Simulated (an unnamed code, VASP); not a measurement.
# Sr31P16O8 (V_Sr hop (3.4 A)) in two plane-wave programs, part 2 of 2

One calculation is typed for both programs; each brings its own data sets. How far apart do they land? The unnamed-code run is a path of several images between two structures; VASP solves one of them, and the two are compared there.

VASP 6.6.1 and the unnamed code.

So far: The starting structure; the unnamed code: path of images, PBEsol.

**3. VASP: single point, PBEsol, pair 1**

Level of this step: PBEsol; plane waves and PAW (Sr_sv, P, O) (VASP).

The same cell, functional and mesh now go to VASP, with its own data sets.

Lines of VASP's logs that name or quote its potential files are left out.

File INCAR:

```
SYSTEM = Sr31P16O8
PREC = Accurate
ENCUT = 520
EDIFF = 1E-06
NELM = 120
ISMEAR = 0
SIGMA = 0.01
LREAL = Auto
ALGO = Normal
GGA = PS
NBANDS = 264
LORBIT = 11
LWAVE = .FALSE.
LCHARG = .FALSE.
ISIF = 2
ISYM = 0
LASPH = .TRUE.
GGA_COMPAT = .FALSE.
NCORE = 2
```

File POSCAR:

```
Sr31P16O8
1.0
    9.5210536426      0.0000000000      0.0000000000
    0.0000000000      9.5210536426      0.0000000000
    0.0000000000      0.0000000000     15.8223101264
Sr P O
31 16 8
Direct
    0.0062606516      0.0311480232      0.6639694151
    0.2518464962      0.2504947550      0.1728535200
    0.0055576832      0.0321305825      0.3374043333
    0.2524673308      0.2516783425      0.8275254938
    0.9996651631      0.2529142352      0.0002219651
    0.2477368670      0.0145411427      0.5001510485
    0.2291817778      0.4417290520      0.5010296181
    0.2500564632      0.0014711607      0.0000792552
    0.9907926157      0.4949711636      0.6687601188
    0.2439039929      0.7535221699      0.1796781871
    0.9921973972      0.4924437122      0.3333891169
    0.2441159442      0.7539567856      0.8244904123
    0.9995113986      0.7530371395      0.0005260926
    0.0100642223      0.7483067807      0.5002009148
    0.2498587960      0.5035681113      0.0005785502
    0.5024887139      0.9958180049      0.6733986324
    0.7462437737      0.2524969494      0.1737944698
    0.5031139598      0.9984619349      0.3282677408
    0.7467881462      0.2520119191      0.8258064022
    0.5003267683      0.2523287958      0.0002934464
    0.7606141370      0.0124550291      0.5006804276
    0.5076200788      0.2428000184      0.5008826105
    0.7507532536      0.0016487671      0.0006845397
    0.4906089363      0.4940355528      0.6716993230
    0.7518327560      0.7514562220      0.1814959369
    0.4903212581      0.4924804729      0.3302424209
    0.7545370785      0.7550460558      0.8240280905
    0.5000930757      0.7522435299      0.9993361273
    0.7548915561      0.4770331279      0.5007443247
    0.4919200307      0.7410355266      0.5003879924
    0.7498684776      0.5036624286      0.9999190384
    0.0003416639      0.0055867766      0.8641958027
    0.2688932440      0.2377816663      0.3576688837
    0.0004284190      0.0007851022      0.1369130034
    0.2697241394      0.2363715282      0.6429621161
    0.9997892040      0.5015444907      0.8643927398
    0.2509880828      0.7481728669      0.3666896903
    0.9986187453      0.5059521961      0.1362624663
    0.2502977180      0.7444184505      0.6343514898
    0.5018300683      0.0039677331      0.8669302327
    0.7397865052      0.2479383153      0.3607344916
    0.5009038053      0.9981989388      0.1337542358
    0.7392473842      0.2471860876      0.6400244919
    0.4998914173      0.4997996208      0.8661505741
    0.7487871897      0.7459696444      0.3701688283
    0.4997516219      0.5048461211      0.1345944418
    0.7471555426      0.7425874557      0.6315635909
    0.0038851792      0.9970113602      0.5009186356
    0.2501214770      0.2524431739      0.0028094507
    0.9956637152      0.5033461820      0.4984907347
    0.2492342853      0.7525404508      0.9921895729
    0.5032540704      0.9934006254      0.5001973123
    0.7499549176      0.2526702496      0.0043562539
    0.4899694062      0.4904145250      0.4991300851
    0.7504352216      0.7527466254      0.9899527314
```

File KPOINTS:

```
Points of the shifted mesh
1
Reciprocal
 0.2500000000  0.2500000000  0.2500000000 1
```

PAW data sets: Sr_sv, P and O (PBE family, release 64).

Command:

```console
> mpirun -np 8 vasp_std
```

Numbers of over 12 decimals in the logs are rounded to 6 here.

Output:

```text
[banner, memory and clock lines left out]
running    8 mpi-ranks, on    1 nodes
[...]
|                                                                             |
|               ----> ADVICE to this user running VASP <----                  |
|                                                                             |
|     You enforced a specific xc type in the INCAR file but a different       |
|     [... a line on the potential file left out ...]
|     I HOPE YOU KNOW WHAT YOU ARE DOING!                                     |
|                                                                             |

 LDA part: xc-table for (Slater+PW92), standard interpolation
 POSCAR, INCAR and KPOINTS ok, starting setup
[...]
entering main loop
       N       E                     dE             d eps       ncg     rms          rms(c)
DAV:   1     0.315031576587E+04    0.31503E+04   -0.20882E+05   528   0.151E+03
DAV:   2     0.270667393675E+02   -0.31232E+04   -0.30298E+04   640   0.360E+02
DAV:   3    -0.287800214098E+03   -0.31487E+03   -0.31228E+03   680   0.941E+01
DAV:   4    -0.306647365624E+03   -0.18847E+02   -0.18799E+02   840   0.225E+01
[...]
DAV:  16    -0.275592312101E+03   -0.16253E-04   -0.86960E-05   664   0.122E-02    0.214E-02
DAV:  17    -0.275592312946E+03   -0.84504E-06   -0.32242E-05   608   0.666E-03    0.102E-02
DAV:  18    -0.275592312503E+03    0.44303E-06   -0.52057E-06   504   0.330E-03
   1 F= -.27559231E+03 E0= -.27559231E+03  d E =-.241933E-11
```

From OUTCAR (step 3):

```text
  Total        1.5314943     -3.9679967     -3.5376254     -1.8455692      1.4541038      1.5341706
  in kB        1.7107480     -4.4324308     -3.9516867     -2.0615838      1.6242994      1.7137375
  external PRESSURE =      -2.2244565 kB  Pullay stress =       0.0000000 kB

 POSITION                                       TOTAL-FORCE (eV/Angst)
 -----------------------------------------------------------------------------------
      0.05961      0.29656     10.50553        -0.019881      0.015640      0.006720
      2.39784      2.38497      2.73494         0.003212      0.000529      0.001134
      0.05291      0.30592      5.33852        -0.028226      0.011076     -0.008671
      2.40375      2.39624     13.09337         0.005048      0.001519     -0.022746
      9.51787      2.40801      0.00351         0.000549     -0.004949     -0.005434
      2.35872      0.13845      7.91354        -0.000361      0.056772      0.004359
      2.18205      4.20573      7.92745         0.187416      0.255220      0.015963
      2.38080      0.01401      0.00125        -0.000638     -0.004849      0.006451
      9.43339      4.71265     10.58133         0.036137     -0.100709     -0.012082
      2.32222      7.17433      2.84292        -0.017880     -0.010318      0.013607
      9.44676      4.68858      5.27499         0.032883     -0.097255      0.012807
      2.32424      7.17846     13.04534        -0.017622     -0.011995     -0.028290
      9.51640      7.16971      0.00832        -0.002236     -0.004219      0.004402
      0.09582      7.12467      7.91433        -0.051094      0.011106      0.000765
[...]
-----------------------------------------------------------------------------------
    total drift:                               -0.007061     -0.007642      0.000576

  FREE ENERGIE OF THE ION-ELECTRON SYSTEM (eV)
  ---------------------------------------------------
  free  energy   TOTEN  =      -275.5923125029 eV

  energy  without entropy=     -275.5923125029  energy(sigma->0) =     -275.59231250

[... 2 further parts left out ...]
[key lines of the parts left out:]
E-fermi :   2.3800
```

The run ends at a pressure of -0.22 GPa, with forces up to 0.32 eV/Å.

**4. Side by side**

Known differences besides the potentials themselves: fixed occupations in the unnamed code, narrow Gaussian smearing in VASP; the cutoff is 420 eV in the unnamed code and 520 eV in VASP (PREC = Accurate, projectors in real space); the unnamed code makes its cores anew for this functional, VASP keeps those of its PBE data sets. Total energies have different zeros and are not compared.

Forces on 9 of the 55 atoms, those with the largest forces and the largest differences (eV/Å; atoms numbered as in POSCAR):

```
atom        unnamed x, y, z            VASP x, y, z
 Sr7    0.145, 0.275, 0.014     0.187, 0.255, 0.016
 Sr9  0.034, -0.098, -0.024   0.036, -0.101, -0.012
Sr11   0.031, -0.094, 0.031    0.033, -0.097, 0.013
Sr26   0.062, 0.011, -0.028    0.064, 0.014, -0.040
Sr29  0.015, -0.026, -0.009  -0.028, -0.035, -0.007
 P33   -0.040, 0.064, 0.032    -0.049, 0.064, 0.031
 P35  -0.044, 0.061, -0.026   -0.052, 0.062, -0.023
 O48  -0.020, -0.028, 0.002    -0.020, 0.019, 0.003
 O50   0.052, -0.028, 0.004    0.053, -0.072, 0.008
```

The forces differ by 9.3 meV/Å r.m.s., which is 27.4 % of the r.m.s. force of 0.034 eV/Å (both taken over all components).

**5. The unnamed code: path of images, PBEsol**

A single point takes one fixed geometry, so differences don't come from the geometry; what else differs is listed under the comparison.

The unnamed-code run is a path of several images between two structures; VASP solves one of them, and the two are compared there.

This is the run of step 2 again, met here at its other cell.

**6. VASP: single point, PBEsol, pair 2**

The same cell, functional and mesh now go to VASP, with its own data sets.

INCAR is that of step 3.

File POSCAR:

```
Sr31P16O8
1.0
    9.5210536426      0.0000000000      0.0000000000
    0.0000000000      9.5210536426      0.0000000000
    0.0000000000      0.0000000000     15.8223101264
Sr P O
31 16 8
Direct
    0.0010906356      0.0263944527      0.6649240797
    0.2541006585      0.2503167285      0.1731234553
    0.0011453564      0.0271851215      0.3370328958
    0.2552537872      0.2506137545      0.8269473860
    0.0006448866      0.2504896086      0.9998716369
    0.2426214668      0.0243195773      0.5005673594
    0.2425829206      0.4765546094      0.5011550107
    0.2503623117      0.9987246159      0.0003126598
    0.9993871477      0.4736136534      0.6653163107
    0.2413462928      0.7488909597      0.1830364199
    0.9998101051      0.4721801986      0.3374545156
    0.2424849273      0.7502973167      0.8234681217
    0.0006298673      0.7498871730      0.0002396616
    0.0003735931      0.7502078308      0.5007496337
    0.2509731685      0.5016389130      0.0002333414
    0.4996833521      0.0008074737      0.6732989630
    0.7464800921      0.2498604765      0.1732053018
    0.4998737722      0.0027186067      0.3287871340
    0.7463879804      0.2495878176      0.8270586214
    0.5006529927      0.2499998518      0.0004163109
    0.7583077746      0.0242952102      0.5005798734
    0.5003416826      0.2503441415      0.5013526430
    0.7508971453      0.9987757657      0.0004013952
    0.5008499247      0.4993594384      0.6736900563
    0.7575352761      0.7492891299      0.1826362887
    0.5010177633      0.4978402788      0.3290810860
    0.7596124622      0.7515509594      0.8233537894
    0.5006205383      0.7504703017      0.9990029901
    0.7581251268      0.4764566161      0.5011569067
    0.5005614062      0.7503445804      0.5006919304
    0.7504555975      0.5016069838      0.9998656960
    0.0005698949      0.0027837255      0.8637759525
    0.2640974512      0.2510937434      0.3596153125
    0.0004043670      0.9967719959      0.1373695107
    0.2636174623      0.2511476240      0.6409111513
    0.0009127141      0.4979856409      0.8635500689
    0.2531487680      0.7528165757      0.3699584924
    0.0003708623      0.5029972711      0.1371761129
    0.2527129969      0.7497927507      0.6318935680
    0.5008901513      0.0033419621      0.8666838085
    0.7377306403      0.2496653300      0.3598295037
    0.5004253919      0.9971840301      0.1342554269
    0.7366253004      0.2495901283      0.6410759819
    0.5009572658      0.4973588195      0.8667088997
    0.7484933147      0.7511700142      0.3699470528
    0.5005647672      0.5029312070      0.1343316484
    0.7480807553      0.7481878863      0.6320377947
    0.0002990215      0.9978403651      0.5005471980
    0.2506538761      0.2502121183      0.0033256206
    0.0005190602      0.5025330367      0.4990547484
    0.2497390614      0.7501678142      0.9886157585
    0.5002221581      0.0017481259      0.5001975651
    0.7506691243      0.2501775633      0.0033773197
    0.5006888081      0.4989530758      0.4984551521
    0.7515798428      0.7503102354      0.9891161279
```

KPOINTS is that of step 3.

Command:

```console
> mpirun -np 8 vasp_std
```

Output:

```text
[banner, memory and clock lines left out]
running    8 mpi-ranks, on    1 nodes
[...]
[... a notice as in an earlier step ...]

 LDA part: xc-table for (Slater+PW92), standard interpolation
 POSCAR, INCAR and KPOINTS ok, starting setup
[...]
entering main loop
       N       E                     dE             d eps       ncg     rms          rms(c)
DAV:   1     0.315185062075E+04    0.31519E+04   -0.20885E+05   528   0.151E+03
DAV:   2     0.270524814347E+02   -0.31248E+04   -0.30315E+04   640   0.360E+02
DAV:   3    -0.287986864419E+03   -0.31504E+03   -0.31254E+03   680   0.941E+01
DAV:   4    -0.306782346473E+03   -0.18795E+02   -0.18748E+02   824   0.225E+01
[...]
DAV:  16    -0.275713710990E+03   -0.28895E-05   -0.15018E-04   704   0.127E-02    0.214E-02
DAV:  17    -0.275713715138E+03   -0.41473E-05   -0.22217E-05   584   0.683E-03    0.127E-02
DAV:  18    -0.275713714973E+03    0.16484E-06   -0.35767E-06   464   0.309E-03
   1 F= -.27571371E+03 E0= -.27571371E+03  d E =-.758769E-19
```

OUTCAR, selected parts (step 6):

```text
  Total        2.3286423     -4.7186105     -4.3420121     -0.8830968      1.3512263      1.4796840
  in kB        2.6011982     -5.2709002     -4.8502229     -0.9864589      1.5093806      1.6528736
  external PRESSURE =      -2.5066416 kB  Pullay stress =       0.0000000 kB

 POSITION                                       TOTAL-FORCE (eV/Angst)
 -----------------------------------------------------------------------------------
      0.01038      0.25130     10.52063        -0.001669      0.000451      0.018342
      2.41931      2.38328      2.73921        -0.004733      0.002789      0.004635
      0.01090      0.25883      5.33264        -0.000403      0.005184     -0.026067
      2.43029      2.38611     13.08422        -0.004074      0.000868     -0.004907
      0.00614      2.38493     15.82028         0.000386      0.001409     -0.003926
      2.31001      0.23155      7.92013         0.029423      0.013956     -0.001481
      2.30964      4.53730      7.92943         0.034716     -0.007245     -0.003633
      2.38371      9.50891      0.00495        -0.000526      0.006558      0.006949
      9.51522      4.50930     10.52684        -0.001612      0.000063      0.008878
      2.29787      7.13023      2.89606        -0.002519     -0.002123     -0.008437
      9.51925      4.49565      5.33931        -0.000901     -0.001951     -0.034541
      2.30871      7.14362     13.02917         0.000184      0.004555     -0.017406
      0.00600      7.13972      0.00379         0.000782      0.001325      0.019828
      0.00356      7.14277      7.92302         0.000733     -0.001958      0.002301
[...]
-----------------------------------------------------------------------------------
    total drift:                                0.012180      0.003862      0.004810

  FREE ENERGIE OF THE ION-ELECTRON SYSTEM (eV)
  ---------------------------------------------------
  free  energy   TOTEN  =      -275.7137149729 eV

  energy  without entropy=     -275.7137149729  energy(sigma->0) =     -275.71371497

[... 1 part as in an earlier step ...]

[... 1 further part left out ...]
[key lines of the parts left out:]
E-fermi :   2.3996
```

The run ends at a pressure of -0.25 GPa, with forces up to 0.044 eV/Å.

**7. Comparison**

The largest component of a force difference here is 46 meV/Å.

**8. What came out**

```yaml
r_m_s_force_difference_single_point_pbesol_pair_1: 9.3 meV/Å
r_m_s_force_difference_single_point_pbesol_pair_2: 8.8 meV/Å
```

What this shows: The r.m.s. force difference is 9.3 meV/Å (single point, PBEsol, pair 1), within the 12 meV/Å picked in this series as the mark of a large difference. Such differences can come from data sets, numerical settings and the points named under the comparisons, not from the functional's error against experiment.

[Lines on the potential files, build, host, timing and source positions are cut from VASP's logs without a mark.]

[Logs are printed without paths, hosts, clocks, repeated set-up lines and the standing remarks that a program may print on its own settings, such as how far it seeks lower states.]

[Hosts, paths, dates, database ids (printed as entryN), source tags and the programs' standing remarks are cut or masked in the printed files.]

[VASP runs that did not converge can be left out without a line of their own.]
